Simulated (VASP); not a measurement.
# SbAs (R-3m) in VASP: single point with PBEsol

Aim: the single point of SbAs with PBEsol.

Program: VASP 6.6.1. These are calculated values, not measurements. Logs are shortened: lines on timing, memory, paths and dates and some standing lists are left out, and cuts for length are marked.

### 1 The cell of the first run

It takes space group R-3m (No. 166, trigonal). The conventional cell has a = 4.139 Å, b = 4.139 Å, c = 10.251 Å, α = 90.00°, β = 90.00°, γ = 120.00°. Within 3.9 Å of Sb (site symmetry -3m) lie 6 As at 2.94 Å. As (site symmetry -3m) has 6 Sb at 2.94 Å within 3.9 Å.

### 2 Single point, PBEsol

Contents of INCAR:

```
SYSTEM = SbAs
  ALGO = Normal
  EDIFF = 1E-6
  ENCUT = 520
  GGA = PS
  ISIF = 2
  ISMEAR = 0
  LASPH = .True.
  LCHARG = .False.
  LREAL = .False.
  LWAVE = .False.
  NBANDS = 12
  NELM = 60
  PREC = Accurate
  SIGMA = 0.15
```

Contents of KPOINTS:

```
k-points
0
Gamma
  18 18 18
  0 0 0
```

Contents of POSCAR:

```
SbAs
1.0
    2.0694756163      1.1948123041      3.4170077945
   -2.0694756163      1.1948123041      3.4170077945
    0.0000000000     -2.3896246083      3.4170077945
Sb As
1 1
Direct
    0.5000000000      0.5000000000      0.5000000000
    0.0000000000      0.0000000000      0.0000000000
```

Potentials or basis: VASP PAW PBE potentials, release 64 (Sb, As).

On the command line:

```sh
> cat potpaw_PBE.64/Sb/POTCAR potpaw_PBE.64/As/POTCAR > POTCAR
> mpirun -np 1 vasp_std > vasp.out
```

OUTCAR:

```text
SYSTEM = SbAs
   EDIFF = 1E-6
   ENCUT = 520
   GGA = PS
   ISIF = 2
   ISMEAR = 0
   LASPH = .True.
   LREAL = .False.
   NELM = 60
   PREC = Accurate

 ion  position               nearest neighbor table
   1  0.500  0.500  0.500-   2 2.94   2 2.94   2 2.94   2 2.94   2 2.94   2 2.94
   2  0.000  0.000  0.000-   1 2.94   1 2.94   1 2.94   1 2.94   1 2.94   1 2.94

  LATTYP: Found a trigonal (rhomboedric) cell.
 ALAT       =     4.1696820066
 COS(alpha) =     0.5073428934

  Lattice vectors:

 A1 = (   2.0694756163,   1.1948123041,   3.4170077945)
 A2 = (  -2.0694756163,   1.1948123041,   3.4170077945)
 A3 = (   0.0000000000,  -2.3896246083,   3.4170077945)

Analysis of symmetry for initial positions (statically):
=====================================================================
 Subroutine PRICEL returns:
 Original cell was already a primitive cell.

 Routine SETGRP: Setting up the symmetry group for a
 trigonal (rhombohedral) supercell.

 Subroutine GETGRP returns: Found 12 space group operations
 (whereof 12 operations were pure point group operations)
 out of a pool of 12 trial point group operations.

The static configuration has the point symmetry D_3d.

Analysis of symmetry for dynamics (positions and initial velocities):
=====================================================================
 Subroutine PRICEL returns:
 Original cell was already a primitive cell.

 Routine SETGRP: Setting up the symmetry group for a
 trigonal (rhombohedral) supercell.

 Subroutine GETGRP returns: Found 12 space group operations
 (whereof 12 operations were pure point group operations)
 out of a pool of 12 trial point group operations.

The dynamic configuration has the point symmetry D_3d.

 Subroutine INISYM returns: Found 12 space group operations
 (whereof 12 operations are pure point group operations),
 and found     1 'primitive' translations

----------------------------------------------------------------------------------------

                                     Primitive cell

  volume of cell :      50.6941

  direct lattice vectors                    reciprocal lattice vectors
     2.069475616  1.194812304  3.417007794     0.241607099  0.139491924  0.097551236
    -2.069475616  1.194812304  3.417007794    -0.241607099  0.139491924  0.097551236
     0.000000000 -2.389624608  3.417007794     0.000000000 -0.278983847  0.097551236

  length of vectors
     4.169682007  4.169682007  4.169682007     0.295547341  0.295547341  0.295547341

  position of ions in fractional coordinates (direct lattice)
     0.500000000  0.500000000  0.500000000
     0.000000000  0.000000000  0.000000000

  ion indices of the primitive-cell ions
   primitive index   ion index
                 1           1
                 2           2

----------------------------------------------------------------------------------------

 KPOINTS: k-points

Automatic generation of k-mesh.
 Grid dimensions read from file:
 generate k-points for:   18   18   18

 Generating k-lattice:

  Cartesian coordinates                     Fractional coordinates (reciprocal lattice)
     0.013422617  0.007749551  0.005419513     0.055555556  0.000000000  0.000000000
    -0.013422617  0.007749551  0.005419513     0.000000000  0.055555556  0.000000000
     0.000000000 -0.015499103  0.005419513    -0.000000000 -0.000000000  0.055555556

  Length of vectors
     0.016419297  0.016419297  0.016419297

  Shift w.r.t. Gamma in fractional coordinates (k-lattice)
     0.000000000  0.000000000  0.000000000

 Subroutine IBZKPT returns following result:
 ===========================================

 Found    580 irreducible k-points:

 Following reciprocal coordinates:
            Coordinates               Weight
  0.000000  0.000000  0.000000      1.000000
  0.055556 -0.000000 -0.000000      6.000000
  0.111111 -0.000000 -0.000000      6.000000
  0.166667  0.000000  0.000000      6.000000
  0.222222 -0.000000 -0.000000      6.000000
  0.277778 -0.000000 -0.000000      6.000000
[... 16 lines left out ...]
 -0.277778  0.055556  0.000000     12.000000
 -0.222222  0.055556 -0.000000     12.000000
 [... further k-points ...]
   k-points           NKPTS =    580   k-points in BZ     NKDIM =    580   number of bands    NBANDS=     12
   number of dos      NEDOS =    301   number of ions     NIONS =      2
   total plane-waves  NPLWV =  32768
   dimension x,y,z NGX =    32 NGY =   32 NGZ =   32
   dimension x,y,z NGXF=    64 NGYF=   64 NGZF=   64
   ions per type =               1   1
   NGX,Y,Z   is equivalent  to a cutoff of  12.76, 12.76, 12.76 a.u.
   NGXF,Y,Z  is equivalent  to a cutoff of  25.52, 25.52, 25.52 a.u.
 SYSTEM =  SbAs
   PREC   = accura    normal or accurate (medium, high low for compatibility)
   ISTART =      0    job   : 0-new  1-cont  2-samecut
   ICHARG =      2    charge: 1-file 2-atom 10-const
   ISPIN  =      1    spin polarized calculation?
   LNONCOLLINEAR =      F non collinear calculations
   LSORBIT =      F    spin-orbit coupling
   LASPH  =      T    aspherical Exc in radial PAW
   ENCUT  =  520.0 eV  38.22 Ry    6.18 a.u.   7.75  7.75  7.75*2*pi/ulx,y,z
   NELM   =     60;   NELMIN=  2; NELMDL= -5     # of ELM steps
   EDIFF  = 0.1E-05   stopping-criterion for ELM
   LREAL  =      F    real-space projection
   EDIFFG = 0.1E-04   stopping-criterion for IOM
   NSW    =      0    number of steps for IOM
   IBRION =     -1    ionic relax: 0-MD 1-quasi-New 2-CG
   NFREE  =      0    steps in history (QN), initial steepest desc. (CG)
   ISIF   =      2    stress and relaxation
   ISYM   =      2    0-nonsym 1-usesym 2-fastsym
   POTIM  = 0.5000    time-step for ionic-motion
   TEBEG  =    0.0;   TEEND  =   0.0 temperature during run
   PSTRESS=    0.0 pullay stress
   NELECT =      10.0000    total number of electrons
   NUPDOWN=      -1.0000    fix difference up-down
   EMIN   =  10.00;   EMAX   =-10.00  energy-range for DOS
   EFERMI =   0.00;   METHOD = LEGACY
   ISMEAR =     0;   SIGMA  =   0.15  broadening in eV -4-tet -1-fermi 0-gaus
   EFERMI_NEDOS =   21; number of points for ismear=-14 and -15
   IALGO  =     38    algorithm
   IMIX   =      4    mixing-type and parameters
     AMIX     =   0.40;   BMIX     =  1.00
     AMIX_MAG =   1.60;   BMIX_MAG =  1.00
  volume/ion in A,a.u.               =      25.35       171.05
  Fermi-wavevector in a.u.,A,eV,Ry     =   0.952992  1.800893 12.356717  0.908193
  Thomas-Fermi vector in A             =   2.081606
   LORBIT       =      0    0 simple, 1 ext, 2 COOP (PROOUT), +10 PAW based schemes
   GGA     = PS    functional components
   LHFCALC =     F    Hartree Fock is set to
   AEXX    =    0.0000 exact exchange contribution
   IVDW    =     0    specifies the selected vdW correction
   LEPSILON=     F    determine dielectric tensor
   LRPA    =     F    only Hartree local field effects (RPA)
 non-spin polarized calculation
 Gauss-broadening in eV      SIGMA  =   0.15
  energy-cutoff  :      520.00
  volume of cell :       50.69
 maximum number of plane-waves:      1389
   NGX = 15   NGY = 15   NGZ = 15

 number of electron      10.0000000 magnetization

 number of electron       9.9999999 magnetization

 Free energy of the ion-electron system (eV)
  ---------------------------------------------------
  ext. energy  EPLUGINS =         0.00000000
  ---------------------------------------------------
  free energy    TOTEN  =        -9.58604872 eV

  energy without entropy =       -9.57687123  energy(sigma->0) =       -9.58145997

 E-fermi :   6.2725     XC(G=0):  -9.9984

 val. band max:        6.2700241790   @ k =   0.5000   0.1667   0.1111
 cond. band min:       6.2771308684   @ k =  -0.1111  -0.1667   0.0556
 fundamental gap:      0.0071066894
 Fermi energy:         6.2724672251

 k-point     1 :       0.0000    0.0000    0.0000
  band No.  band energies     occupation
      1      -7.1313      2.00000
      2       1.1926      2.00000
      3       4.4762      2.00000
      4       4.6086      2.00000
      5       4.6086      2.00000
      6       9.8766      0.00000
      7       9.8766      0.00000
      8       9.9281      0.00000
      9      11.5107      0.00000
     10      11.6643      0.00000
     11      11.6643      0.00000
     12      13.9143      0.00000

 k-point     2 :       0.0556   -0.0000   -0.0000
  band No.  band energies     occupation
      1      -7.0954      2.00000
      2       1.0264      2.00000
      3       4.4903      2.00000
      4       4.6133      2.00000
      5       4.6963      2.00000
      6       9.6928      0.00000
      7       9.7149      0.00000
      8       9.7518      0.00000
      9      11.5610      0.00000
     10      11.6380      0.00000
     11      11.7400      0.00000
     12      14.1600      0.00000

 k-point     3 :       0.1111   -0.0000   -0.0000
  band No.  band energies     occupation
      1      -6.9880      2.00000
      2       0.5883      2.00000
      3       4.5158      2.00000
      4       4.6296      2.00000
      5       4.9189      2.00000
      6       9.2424      0.00000
      7       9.2651      0.00000
      8       9.3664      0.00000
      9      11.5374      0.00000
     10      11.8194      0.00000
     11      11.9602      0.00000
     12      14.7836      0.00000
[... 286 lines left out ...]
 k-point    23 :      -0.2778    0.0556    0.0000
  band No.  band energies     occupation
      1      -6.1012      2.00000
      2      -1.6549      2.00000
      3       4.1306      2.00000
      4       5.1831      2.00000
      5       5.9560      1.99715
      6       6.8332      0.00000
      7       7.0532      0.00000
      8       8.6731      0.00000
      9      12.2542      0.00000
     10      13.1597      0.00000
     11      14.2982      0.00000
     12      17.1991      0.00000

 k-point    24 :      -0.2222    0.0556   -0.0000
  band No.  band energies     occupation
      1      -6.4345      2.00000
      2      -0.9561      2.00000
      3       4.1095      2.00000
      4       5.0301      2.00000
      5       5.7574      2.00000
      6       7.3815      0.00000
      7       7.5702      0.00000
      8       9.1104      0.00000
      9      11.7825      0.00000
     10      12.5836      0.00000
     11      13.5905      0.00000
     12      16.2054      0.00000

 [... further k-points ...]
[... 5 lines left out ...]
  --------------------------------------------------------------------------------------
  -------------------------------------------------------------------------------------
  Total       -1.1430912     -1.1430912     -1.2695130      0.0000000      0.0000000     -0.0000000
  in kB      -36.1271942    -36.1271942    -40.1227333      0.0000000      0.0000000     -0.0000000
  external PRESSURE =     -37.4590406 kB  Pullay stress =       0.0000000 kB

 VOLUME and BASIS-vectors are now :
 -----------------------------------------------------------------------------
  energy-cutoff  :      520.00
  volume of cell :       50.69
      direct lattice vectors                 reciprocal lattice vectors
     2.069475616  1.194812304  3.417007794     0.241607099  0.139491924  0.097551236
    -2.069475616  1.194812304  3.417007794    -0.241607099  0.139491924  0.097551236
     0.000000000 -2.389624608  3.417007794     0.000000000 -0.278983847  0.097551236

 POSITION                                       TOTAL-FORCE (eV/Angst)
 -----------------------------------------------------------------------------------
      0.00000     -0.00000      5.12551         0.000000      0.000000     -0.000000
      0.00000      0.00000      0.00000        -0.000000     -0.000000      0.000000
 -----------------------------------------------------------------------------------
    total drift:                               -0.000000     -0.000000     -0.000000

  FREE ENERGIE OF THE ION-ELECTRON SYSTEM (eV)
  ---------------------------------------------------
  free  energy   TOTEN  =        -9.5860487164 eV

  energy  without entropy=       -9.5768712315  energy(sigma->0) =       -9.58145997
```

Wall time 2 min (1 thread of AMD EPYC 9R45 (Zen 5), shared host); peak memory 0.47 GiB.

Results:

| Item | Value |
| --- | --- |
| Free energy | -9.5860 eV |
| Pressure | -3.7 GPa |
| Band gap on the k mesh | zero (bands 5 and 6 overlap by 0.39 eV) |

Caveat: the cell stands under tension; semilocal functionals underestimate gaps, and a narrow one can read as zero; the PAW data sets were made with another functional, which shifts forces and pressure a little; spin-orbit coupling is left out, which moves the levels of the heavy elements.
